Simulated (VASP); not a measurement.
# Co2Ge (P6_3/mmc) in VASP: a series of runs

Runs on Co2Ge. Level: PBEsol. Tasks: relaxation of cell and atoms.

All numbers are computed with VASP 6.6.1; they aren't measurements. Logs are shortened: lines on timing, memory, paths and dates and some standing lists are left out, and cuts for length are marked.

**1. The cell of the first run**

Symmetry: P6_3/mmc, No. 194, hexagonal system. The conventional cell has a = 3.946 Å, b = 3.946 Å, c = 4.931 Å, α = 90.00°, β = 90.00°, γ = 120.00°. Within 3.0 Å of Co (site symmetry -6m2) lie 5 Ge at 2.28 to 2.47 Å and 6 Co at 2.59 Å. Co (site symmetry -3m) has 8 Co at 2.47 to 2.59 Å and 6 Ge at 2.59 Å within 3.3 Å. Ge (site symmetry -6m2) has 11 Co at 2.28 to 2.59 Å within 3.0 Å.

**2. Relaxation of cell and atoms, PBEsol**

INCAR reads:

```
PREC = Accurate
ENCUT = 600
EDIFF = 1E-6
ISMEAR = 0
SIGMA = 0.1
LREAL = F
LASPH = T
NELM = 60
ALGO = Fast
ISIF = 3
LWAVE = F
LCHARG = F
GGA = PS
IBRION = 2
NSW = 100
EDIFFG = -0.005
```

KPOINTS reads:

```
regular mesh
0
Gamma
  12 12 8
```

POSCAR reads:

```
Co2Ge
1.0
    3.9455929302      0.0000000000      0.0000000000
   -1.9727964651      3.4169837106      0.0000000000
    0.0000000000      0.0000000000      4.9309416448
Co Ge
4 2
Direct
    0.6666666667      0.3333333333      0.2500000000
    0.0000000000      0.0000000000      0.5000000000
    0.0000000000      0.0000000000      0.0000000000
    0.3333333333      0.6666666667      0.7500000000
    0.3333333333      0.6666666667      0.2500000000
    0.6666666667      0.3333333333      0.7500000000
```

Potentials or basis: VASP PAW PBE potentials, release 64 (Co, Ge_d).

Launch:

```sh
$ cat potpaw_PBE.64/Co/POTCAR potpaw_PBE.64/Ge_d/POTCAR > POTCAR
$ mpirun -np 1 vasp_std > vasp.out
```

OUTCAR:

```text
PREC = Accurate
   ENCUT = 600
   EDIFF = 1E-6
   ISMEAR = 0
   LREAL = F
   LASPH = T
   NELM = 60
   ISIF = 3
   GGA = PS
   IBRION = 2
   NSW = 100
   EDIFFG = -0.005

 ion  position               nearest neighbor table
   1  0.667  0.333  0.250-   5 2.28   5 2.28   5 2.28   6 2.47   6 2.47   2 2.59   3 2.59   2 2.59
                             3 2.59   2 2.59   3 2.59
   2  0.000  0.000  0.500-   3 2.47   3 2.47   4 2.59   5 2.59   6 2.59   1 2.59   1 2.59   6 2.59
                             4 2.59   5 2.59   1 2.59   6 2.59   4 2.59   5 2.59
   3  0.000  0.000  0.000-   2 2.47   2 2.47   4 2.59   5 2.59   6 2.59   1 2.59   1 2.59   6 2.59
                             4 2.59   5 2.59   1 2.59   6 2.59   4 2.59   5 2.59
   4  0.333  0.667  0.750-   6 2.28   6 2.28   6 2.28   5 2.47   5 2.47   2 2.59   3 2.59   3 2.59
                             2 2.59   3 2.59   2 2.59
   5  0.333  0.667  0.250-   1 2.28   1 2.28   1 2.28   4 2.47   4 2.47   3 2.59   2 2.59   3 2.59
                             2 2.59   3 2.59   2 2.59
   6  0.667  0.333  0.750-   4 2.28   4 2.28   4 2.28   1 2.47   1 2.47   3 2.59   2 2.59   2 2.59
                             3 2.59   2 2.59   3 2.59

  LATTYP: Found a hexagonal cell.
 ALAT       =     3.9455929302
 C/A-ratio  =     1.2497340025

  Lattice vectors:

 A1 = (   3.9455929302,   0.0000000000,   0.0000000000)
 A2 = (  -1.9727964651,   3.4169837106,   0.0000000000)
 A3 = (   0.0000000000,   0.0000000000,   4.9309416448)

Analysis of symmetry for initial positions (statically):
=====================================================================
 Subroutine PRICEL returns:
 Original cell was already a primitive cell.

 Routine SETGRP: Setting up the symmetry group for a
 hexagonal supercell.

 Subroutine GETGRP returns: Found 24 space group operations
 (whereof 12 operations were pure point group operations)
 out of a pool of 24 trial point group operations.

The static configuration has the point symmetry D_3d.
 The point group associated with its full space group is D_6h.

Analysis of symmetry for dynamics (positions and initial velocities):
=====================================================================
 Subroutine PRICEL returns:
 Original cell was already a primitive cell.

 Routine SETGRP: Setting up the symmetry group for a
 hexagonal supercell.

 Subroutine GETGRP returns: Found 24 space group operations
 (whereof 12 operations were pure point group operations)
 out of a pool of 24 trial point group operations.

The dynamic configuration has the point symmetry D_3d.
 The point group associated with its full space group is D_6h.
[... 118 lines left out ...]
   NELECT =      64.0000    total number of electrons
   NUPDOWN=      -1.0000    fix difference up-down
   EMIN   =  10.00;   EMAX   =-10.00  energy-range for DOS
   EFERMI =   0.00;   METHOD = LEGACY
   ISMEAR =     0;   SIGMA  =   0.10  broadening in eV -4-tet -1-fermi 0-gaus
   EFERMI_NEDOS =   21; number of points for ismear=-14 and -15
   IALGO  =     68    algorithm
   IMIX   =      4    mixing-type and parameters
     AMIX     =   0.40;   BMIX     =  1.00
     AMIX_MAG =   1.60;   BMIX_MAG =  1.00
  volume/ion in A,a.u.               =      11.08        74.77
  Fermi-wavevector in a.u.,A,eV,Ry     =   1.616490  3.054724 35.552586  2.613041
  Thomas-Fermi vector in A             =   2.711068
   LORBIT       =      0    0 simple, 1 ext, 2 COOP (PROOUT), +10 PAW based schemes
   GGA     = PS    functional components
   LHFCALC =     F    Hartree Fock is set to
   AEXX    =    0.0000 exact exchange contribution
   IVDW    =     0    specifies the selected vdW correction
   LEPSILON=     F    determine dielectric tensor
   LRPA    =     F    only Hartree local field effects (RPA)
 conjugate gradient relaxation of ions
 non-spin polarized calculation
 RMM-DIIS sequential band-by-band and
 Gauss-broadening in eV      SIGMA  =   0.10
  energy-cutoff  :      600.00
  volume of cell :       66.48
 maximum number of plane-waves:      2244
 NGX is ok and might be reduce to    32
   NGX = 15   NGY = 15   NGZ = 19

--------------------------------------- Ionic step        1  -------------------------------------------

 number of electron      64.0000006 magnetization

 Free energy of the ion-electron system (eV)
  ---------------------------------------------------
  ext. energy  EPLUGINS =         0.00000000
  ---------------------------------------------------
  free energy    TOTEN  =       -41.83580500 eV

  energy without entropy =      -41.80498968  energy(sigma->0) =      -41.82039734

------------------------ aborting loop because EDIFF is reached ----------------------------------------

  FORCE on cell =-STRESS in cart. coord.  units (eV):
  Direction    XX          YY          ZZ          XY          YZ          ZX
  --------------------------------------------------------------------------------------
  -------------------------------------------------------------------------------------
  Total        0.1557047      0.1557047      0.0234123      0.0000000     -0.0000000      0.0000000
  in kB        3.7525569      3.7525569      0.5642464      0.0000000     -0.0000000      0.0000000
  external PRESSURE =       2.6897867 kB  Pullay stress =       0.0000000 kB
[... 147 lines left out ...]
--------------------------------------- Ionic step        5  -------------------------------------------

 number of electron      64.0000006 magnetization

 Free energy of the ion-electron system (eV)
  ---------------------------------------------------
  ext. energy  EPLUGINS =         0.00000000
  ---------------------------------------------------
  free energy    TOTEN  =       -41.83588186 eV

  energy without entropy =      -41.80505433  energy(sigma->0) =      -41.82046810

 E-fermi :  10.8368     XC(G=0): -13.7637

 val. band max:       10.8302754892   @ k =   0.3333   0.2500   0.5000
 cond. band min:      10.8399510324   @ k =   0.2500   0.0000   0.2500
 fundamental gap:      0.0096755431
 Fermi energy:        10.8368091179

 k-point     1 :       0.0000    0.0000    0.0000
  band No.  band energies     occupation
      1     -13.5369      2.00000
      2     -13.5280      2.00000
      3     -13.5045      2.00000
      4     -13.5045      2.00000
      5     -13.4662      2.00000
      6     -13.4662      2.00000
[... 973 lines left out ...]
     37      14.2226      0.00000
     38      15.1252      0.00000

 [... further k-points ...]

------------------------ aborting loop because EDIFF is reached ----------------------------------------

  FORCE on cell =-STRESS in cart. coord.  units (eV):
  Direction    XX          YY          ZZ          XY          YZ          ZX
  --------------------------------------------------------------------------------------
  -------------------------------------------------------------------------------------
  Total        0.0234781      0.0234781      0.0283445      0.0000000     -0.0000000      0.0000000
  in kB        0.5655641      0.5655641      0.6827908      0.0000000     -0.0000000      0.0000000
  external PRESSURE =       0.6046397 kB  Pullay stress =       0.0000000 kB
[... 21 lines left out ...]
  FREE ENERGIE OF THE ION-ELECTRON SYSTEM (eV)
  ---------------------------------------------------
  free  energy   TOTEN  =       -41.8358818644 eV

  energy  without entropy=      -41.8050543331  energy(sigma->0) =      -41.82046810

 reached required accuracy - stopping structural energy minimisation
```

OSZICAR:

```text
N       E                     dE             d eps       ncg     rms          rms(c)
DAV:   1     0.621223666424E+03    0.62122E+03   -0.30348E+04  8192   0.446E+03
DAV:   2     0.638034044075E+02   -0.55742E+03   -0.53789E+03  7220   0.854E+02
DAV:   3    -0.407499631935E+02   -0.10455E+03   -0.99282E+02  7234   0.260E+02
[... 49 lines left out ...]
RMM:   4    -0.418359195389E+02    0.41199E-03   -0.43133E-04  9643   0.210E-01    0.503E-02
RMM:   5    -0.418358809944E+02    0.38545E-04   -0.97834E-05  9448   0.856E-02    0.111E-02
RMM:   6    -0.418358811448E+02   -0.15036E-06   -0.23301E-05  9277   0.452E-02    0.714E-03
RMM:   7    -0.418358821005E+02   -0.95574E-06   -0.10661E-05  8142   0.268E-02    0.552E-03
RMM:   8    -0.418358818644E+02    0.23614E-06   -0.42330E-06  7058   0.202E-02
   5 F= -.41835882E+02 E0= -.41820468E+02  d E =0.141970E-04
```

Wall time 9.6 min (1 thread of AMD EPYC 9R45 (Zen 5), shared host); peak memory 0.35 GiB.

Results:

- Free energy: -41.8359 eV
- Relaxed volume: 11.09 Å³/atom
- Relaxed cell: a = 3.947 Å, b = 3.947 Å, c = 4.929 Å, α = 90.00°, β = 90.00°, γ = 120.00°
- Space group after relaxing (to 0.1 Å): P6_3/mmc (No. 194)
- Energy gained by relaxing: 0.0 meV/atom
- Ionic steps: 5
- Pressure after relaxing: 0.1 GPa
- Band gap on the k mesh: zero (bands 32 and 33 overlap by 0.66 eV)

Final structure:
```
Co Ge
1.0
     3.94740    0.00000    0.00000
    -1.97370    3.41855    0.00000
     0.00000    0.00000    4.92876
Co Ge
4 2
Direct
  0.66667 0.33333 0.25000
  0.00000 0.00000 0.50000
  0.00000 0.00000 0.00000
  0.33333 0.66667 0.75000
  0.33333 0.66667 0.25000
  0.66667 0.33333 0.75000
```

Caveat: the PAW data sets were made with another functional, which shifts forces and pressure a little; the run has no spin polarisation.

**3. Relaxation of cell and atoms, PBEsol, target pressure -3 GPa, at which the enthalpy is minimised**

This run uses another cell than the first one, of 11.41 Å³/atom.

INCAR reads:

```
SYSTEM = Co2Ge
ALGO = Fast
EDIFF = 1E-7
EDIFFG = -0.008
ENCUT = 600
GGA = PS
IBRION = 2
ISIF = 3
ISMEAR = 0
LASPH = .True.
LCHARG = .False.
LREAL = .False.
LWAVE = .False.
NELM = 80
NSW = 70
PREC = Accurate
PSTRESS = -30.0
SIGMA = 0.1
```

KPOINTS reads:

```
k-points
0
Gamma
  12 12 8
  0 0 0
```

Edit POSCAR of step 2 so:

```diff
@@ -2,5 +2,5 @@
 1.0
-    3.9455929302      0.0000000000      0.0000000000
-   -1.9727964651      3.4169837106      0.0000000000
-    0.0000000000      0.0000000000      4.9309416448
+    3.9848367772      0.0000000000      0.0000000000
+   -1.9924183886      3.4509698790      0.0000000000
+    0.0000000000      0.0000000000      4.9782578043
 Co Ge
```

Potentials or basis: VASP PAW PBE potentials, release 64 (Co, Ge_d).

Launch:

```sh
$ cat potpaw_PBE.64/Co/POTCAR potpaw_PBE.64/Ge_d/POTCAR > POTCAR
$ mpirun -np 1 vasp_std > vasp.out
```

It took 12 min on 1 thread of AMD EPYC 9R45 (Zen 5), shared host; peak memory 0.36 GiB.

Results (log left out):

```
Free energy                                                : -41.8284 eV
Relaxed volume                                             : 11.24 Å³/atom
Relaxed cell                                               : a = 3.964 Å, b = 3.964 Å, c = 4.958 Å, α = 90.00°, β = 90.00°, γ = 120.00°
Space group after relaxing (to 0.1 Å)                      : P6_3/mmc (No. 194)
Energy change on relaxing (the run minimises the enthalpy) : -4.8 meV/atom
Ionic steps                                                : 4
Pressure after relaxing                                    : -3.0 GPa
Band gap on the k mesh                                     : zero (bands 32 and 33 overlap by 0.65 eV)
```

Stress tensor (GPa, compression positive):
```
-2.95  0.00  0.00
 0.00 -2.95  0.00
 0.00  0.00 -3.04
```

Step by step:
```
step  energy change (eV)  largest force (eV/Å)  pressure (GPa)  volume (Å³)
   1              0.0000                0.0000           -6.11        68.46
   2             -0.0361                0.0000            0.81        66.29
   3             -0.0284                0.0000           -3.09        67.48
   4             -0.0289                0.0000           -2.98        67.45
```

Final structure:
```
Co Ge
1.0
     3.96361    0.00000    0.00000
    -1.98181    3.43259    0.00000
     0.00000    0.00000    4.95768
Co Ge
4 2
Direct
  0.66667 0.33333 0.25000
  0.00000 0.00000 0.50000
  0.00000 0.00000 0.00000
  0.33333 0.66667 0.75000
  0.33333 0.66667 0.25000
  0.66667 0.33333 0.75000
```

Levels at points of the mesh, in eV from the Fermi level:
```
           k point  band 28  band 29  band 30  band 31  band 32  band 33  band 34  band 35  band 36  band 37
(0.00, 0.00, 0.00)    -0.37    -0.37    -0.15     0.30     0.30     1.00     2.96     3.55     3.70     3.73
(0.50, 0.00, 0.00)    -0.62    -0.59    -0.48    -0.45    -0.31    -0.15     0.23     0.33     1.72     2.66
(0.00, 0.00, 0.50)    -0.49    -0.29    -0.29    -0.29    -0.29     2.24     2.24     4.16     4.16     4.16
(0.50, 0.00, 0.50)    -0.79    -0.73    -0.73    -0.37    -0.37     0.01     0.01     1.82     1.82     3.53
```

Caveat: the cell is relaxed towards a set pressure, so the run minimises the enthalpy, not the energy; the PAW data sets were made with another functional, which shifts forces and pressure a little; the run has no spin polarisation.
